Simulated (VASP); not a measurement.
# Si31Mo (a cell with a defect) in VASP: further runs, part 3 of 3

VASP 6.6.1.

## 6. Single point, PBE, collinear spin

INCAR reads:

```
PREC = Accurate ; ENCUT = 400
EDIFF = 1E-6 ; ISMEAR = -1
SIGMA = 0.01 ; LREAL = Auto
LASPH = T ; NELM = 200
ALGO = Normal ; ISIF = 2
LWAVE = F ; LCHARG = F
ISPIN = 2 ; MAGMOM = 0.01 0 0 0.01 0 0.01 0 0 0 0 0 0 0.01 0 0 0 0 0 0 0 0 0.01 0 0.01 0 0 0 0 0.01 0 0.01 0.49
LORBIT = 11 ; NUPDOWN = 1.0
LMAXMIX = 4 ; GGA = PE
NELECT = 139.0 ; NBANDS = 95
GGA_COMPAT = F
```

KPOINTS reads:

```
Automatic mesh
0
Gamma
  1 1 1
```

POSCAR reads:

```
Si31Mo
1.0
   -5.4697269702      5.4697269702      5.4697269702
    5.4697269702     -5.4697269702      5.4697269702
    5.4697269702      5.4697269702     -5.4697269702
Si Mo
31 1
Direct
   -0.0001989792     -0.0003254172      0.2508730881
   -0.0005250434      0.2504391445      0.0005421961
   -0.0008961284      0.4993342412      0.7512904745
   -0.0012274423      0.7493081222      0.5001730764
    0.2505770072     -0.0006725342      0.0005159777
    0.2490654093      0.2489423052      0.7494264374
    0.2456400369      0.5011393179      0.5001678082
    0.2483061145      0.7478258748      0.2490054911
    0.4994618754     -0.0010280107      0.7513010648
    0.5012642449      0.2454567288      0.5001712613
    0.4973195838      0.4971707787      0.2445522623
    0.4991077145      0.7500756103     -0.0001828636
    0.7494535807     -0.0013628030      0.5001602035
    0.7479400581      0.2481729736      0.2489992275
    0.7502170030      0.4989693185     -0.0002062347
    0.7528480076      0.7527465302      0.7557178722
   -0.0007500067     -0.0008956529      0.5001443686
   -0.0023402743      0.2490709843      0.2496864496
   -0.0007461737      0.4991056940      0.0001412832
    0.0008762166      0.7502700447      0.7517033263
    0.2491888019     -0.0024689393      0.2496619329
    0.2474354609      0.2472979302     -0.0022978466
    0.2481592333      0.4995583968      0.7506583994
    0.2486944225      0.7510159005      0.5001530026
    0.4992492106     -0.0008945947      0.0001471679
    0.4996774464      0.2480217297      0.7506670468
    0.4988582039      0.7492311956      0.2486410788
    0.7504081941      0.0007814333      0.7517020358
    0.7511521806      0.2485636293      0.5001549407
    0.7493767502      0.4987347766      0.2486241764
    0.7498896537      0.7497543300      0.0026105463
    0.4992354007      0.4990750319      0.5001286428
```

Potentials or basis: VASP PAW PBE potentials, release 64 (Si, Mo_sv).

Command:

```console
> cat potpaw_PBE.64/Si/POTCAR potpaw_PBE.64/Mo_sv/POTCAR > POTCAR
> mpirun -np 1 vasp_gam > vasp.out
```

OUTCAR:

```text
PREC = Accurate
   ENCUT = 400
   EDIFF = 1E-6
   ISMEAR = -1
   LREAL = Auto
   LASPH = T
   NELM = 200
   ISIF = 2
   ISPIN = 2
   LORBIT = 11
   NUPDOWN = 1.0
   GGA = PE
   NELECT = 139.0

 ion  position               nearest neighbor table
   1  1.000  1.000  0.251-  31 2.36  17 2.37  18 2.37  21 2.37
   2  0.999  0.250  0.001-  19 2.36  28 2.36  22 2.37  18 2.37
   3  0.999  0.499  0.751-  19 2.36  23 2.36  29 2.37  20 2.37
   4  0.999  0.749  0.500-  24 2.36  17 2.37  30 2.37  20 2.37
   5  0.251  0.999  0.001-  25 2.36  20 2.36  22 2.37  21 2.37
   6  0.249  0.249  0.749-  22 2.36  17 2.37  26 2.37  23 2.37
[... 24 lines left out ...]
  31  0.750  0.750  0.003-  16 2.36   1 2.36  15 2.37  12 2.37
  32  0.499  0.499  0.500-  16 2.41   7 2.41  11 2.41  10 2.41

  LATTYP: Found a body centered cubic cell.
 ALAT       =    10.9394539404

  Lattice vectors:

 A1 = (  -5.4697269702,   5.4697269702,   5.4697269702)
 A2 = (   5.4697269702,  -5.4697269702,   5.4697269702)
 A3 = (   5.4697269702,   5.4697269702,  -5.4697269702)

Analysis of symmetry for initial positions (statically):
=====================================================================
 Subroutine PRICEL returns:
 Original cell was already a primitive cell.

 Routine SETGRP: Setting up the symmetry group for a
 body centered cubic supercell.

 Subroutine GETGRP returns: Found  1 space group operations
 (whereof  1 operations were pure point group operations)
 out of a pool of 48 trial point group operations.

The static configuration has the point symmetry C_1 .

Analysis of symmetry for dynamics (positions and initial velocities):
=====================================================================
 Subroutine PRICEL returns:
 Original cell was already a primitive cell.

 Routine SETGRP: Setting up the symmetry group for a
 body centered cubic supercell.
[... 217 lines left out ...]
      4     -28.3669      1.00000
      5      -6.1061      1.00000
      6      -4.2125      1.00000
[... 73 lines left out ...]
     80       8.0431      0.00000
     81       8.0512      0.00000
 Fermi energy:         5.7085667741

 spin component 2

 k-point     1 :       0.0000    0.0000    0.0000
  band No.  band energies     occupation
      1     -53.9212      1.00000
      2     -28.1075      1.00000
      3     -28.0579      1.00000
      4     -28.0578      1.00000
      5      -6.0965      1.00000
      6      -4.2074      1.00000
[... 73 lines left out ...]
     80       8.0582      0.00000
     81       8.0594      0.00000
 [bands above 81 left out]

------------------------ aborting loop because EDIFF is reached ----------------------------------------

  FORCE on cell =-STRESS in cart. coord.  units (eV):
  Direction    XX          YY          ZZ          XY          YZ          ZX
  --------------------------------------------------------------------------------------
  -------------------------------------------------------------------------------------
  Total       10.3365180     10.3443714     13.4774521      0.0013979      0.0034230     -0.0002299
  in kB       25.3004306     25.3196530     32.9884146      0.0034215      0.0083785     -0.0005626
  external PRESSURE =      27.8694994 kB  Pullay stress =       0.0000000 kB

 VOLUME and BASIS-vectors are now :
 -----------------------------------------------------------------------------
  energy-cutoff  :      400.00
  volume of cell :      654.57
      direct lattice vectors                 reciprocal lattice vectors
    -5.469726970  5.469726970  5.469726970     0.000000000  0.091412241  0.091412241
     5.469726970 -5.469726970  5.469726970     0.091412241  0.000000000  0.091412241
     5.469726970  5.469726970 -5.469726970     0.091412241  0.091412241  0.000000000

 POSITION                                       TOTAL-FORCE (eV/Angst)
 -----------------------------------------------------------------------------------
      1.37152      1.37290      9.56438         0.152101      0.152844      0.096308
     -4.09406      4.09999      6.83372         0.121906      0.153036      0.259812
      1.37575      6.84296      4.08669         0.119517     -0.154176     -0.259921
      1.37131      4.10031      6.82571         0.152442     -0.152469     -0.099839
      4.09828     -4.09264      6.83381         0.153323      0.121527      0.259452
      4.09848      4.09983     -1.37519        -0.152056     -0.151770      0.096271
[... 24 lines left out ...]
      0.01354      0.01502      8.18836        -0.111056     -0.111178     -0.230487
      2.73469      2.73644      2.72492        -0.000033      0.000169      0.001193
 -----------------------------------------------------------------------------------
    total drift:                               -0.000984      0.001374     -0.024207

  FREE ENERGIE OF THE ION-ELECTRON SYSTEM (eV)
  ---------------------------------------------------
  free  energy   TOTEN  =      -168.0897715316 eV

  energy  without entropy=     -168.0887290628  energy(sigma->0) =     -168.08925030

 total charge

# of ion       s       p       d       tot
------------------------------------------
    1        0.741   0.942   0.000   1.683
    2        0.741   0.947   0.000   1.688
    3        0.741   0.947   0.000   1.688
    4        0.741   0.941   0.000   1.683
    5        0.741   0.947   0.000   1.688
    6        0.741   0.942   0.000   1.683
[... 24 lines left out ...]
   31        0.746   0.940   0.000   1.686
   32        2.356   6.080   4.188  12.623
--------------------------------------------------
tot         25.534  35.276   4.188  64.998

 magnetization (x)

# of ion       s       p       d       tot
------------------------------------------
    1        0.001   0.005   0.000   0.006
    2       -0.000   0.000   0.000   0.000
    3       -0.000   0.000   0.000   0.000
    4        0.001   0.005   0.000   0.006
    5       -0.000   0.000   0.000   0.000
    6        0.001   0.005   0.000   0.006
[... 24 lines left out ...]
   31        0.007   0.006   0.000   0.013
   32        0.009   0.004   0.580   0.593
--------------------------------------------------
tot          0.035   0.023   0.580   0.637
```

OSZICAR:

```text
N       E                     dE             d eps       ncg     rms          rms(c)
DAV:   1     0.734567778850E+03    0.73457E+03   -0.54564E+04   396   0.106E+03
DAV:   2    -0.936287693649E+02   -0.82820E+03   -0.78291E+03   497   0.214E+02
DAV:   3    -0.169782569036E+03   -0.76154E+02   -0.74128E+02   480   0.596E+01
DAV:   4    -0.171650361263E+03   -0.18678E+01   -0.18523E+01   464   0.110E+01
DAV:   5    -0.171688831946E+03   -0.38471E-01   -0.38335E-01   448   0.168E+00    0.220E+01
DAV:   6    -0.169415444975E+03    0.22734E+01   -0.50065E+00   433   0.530E+00    0.123E+01
DAV:   7    -0.169450821718E+03   -0.35377E-01   -0.50749E+00   411   0.689E+00    0.106E+01
DAV:   8    -0.168040050946E+03    0.14108E+01   -0.18359E+00   434   0.435E+00    0.199E+00
DAV:   9    -0.168082202827E+03   -0.42152E-01   -0.34430E-01   394   0.139E+00    0.972E-01
DAV:  10    -0.168085688655E+03   -0.34858E-02   -0.11213E-02   441   0.260E-01    0.525E-01
DAV:  11    -0.168088696066E+03   -0.30074E-02   -0.58356E-03   409   0.194E-01    0.194E-01
DAV:  12    -0.168089544538E+03   -0.84847E-03   -0.81360E-04   425   0.805E-02    0.900E-02
DAV:  13    -0.168089734601E+03   -0.19006E-03   -0.20467E-04   394   0.383E-02    0.355E-02
DAV:  14    -0.168089765899E+03   -0.31298E-04   -0.42102E-05   410   0.186E-02    0.121E-02
DAV:  15    -0.168089769869E+03   -0.39697E-05   -0.41332E-06   392   0.538E-03    0.714E-03
DAV:  16    -0.168089771047E+03   -0.11782E-05   -0.95063E-07   219   0.270E-03    0.422E-03
DAV:  17    -0.168089771532E+03   -0.48464E-06   -0.52029E-07   190   0.200E-03
   1 F= -.16808977E+03 E0= -.16808925E+03  d E =-.104247E-02  mag=     1.0000
```

It took 6.7 min on 1 thread of Intel Xeon 8259CL, shared host; peak memory 0.72 GiB.

Results:

```
Free energy                                           : -168.0898 eV
Largest force                                         : 0.325 eV/Å
Net moment                                            : 1.00 μB per cell
Site moments                                          : Si +0.01, +0.00, -0.01, -0.00 (each value once); Mo +0.59 μB
Valence electrons inside the program's atomic spheres : Si 1.68, 1.69, 1.71 (each value once); Mo 12.62
```

Forces in eV/Å, atoms in the order of the input:
```
Si   0.152  0.153  0.096
Si   0.122  0.153  0.260
Si   0.120 -0.154 -0.260
Si   0.152 -0.152 -0.100
Si   0.153  0.122  0.259
Si  -0.152 -0.152  0.096
Si  -0.147  0.146  0.125
Si  -0.119  0.154 -0.260
Si  -0.155  0.119 -0.260
Si   0.147 -0.147  0.126
Si   0.147  0.147 -0.124
Si  -0.153 -0.122  0.260
Si  -0.152  0.153 -0.100
Si   0.155 -0.119 -0.259
Si  -0.122 -0.152  0.260
Si  -0.147 -0.146 -0.122
Si   0.000  0.000 -0.001
Si  -0.194  0.133  0.059
Si   0.001  0.000 -0.001
Si  -0.194 -0.133 -0.058
Si   0.133 -0.194  0.058
Si   0.111  0.111 -0.230
Si  -0.133  0.194  0.059
Si  -0.110  0.110  0.232
Si   0.000  0.000 -0.001
Si   0.194 -0.134  0.059
Si   0.192  0.131 -0.058
Si  -0.132 -0.193 -0.058
Si   0.110 -0.111  0.232
Si   0.131  0.193 -0.058
Si  -0.111 -0.111 -0.230
Mo   0.000  0.000  0.001
```

Caveat: the k points lie up to 0.81 Å⁻¹ apart, too coarse for converged energies, forces and pressures; the cell carries a net charge on a neutralising background, which shifts energy and pressure; the cell is charged against a uniform background, so pressure and absolute levels hang on convention; the total moment is fixed, so each spin has its own Fermi level and the state may be an excited one.
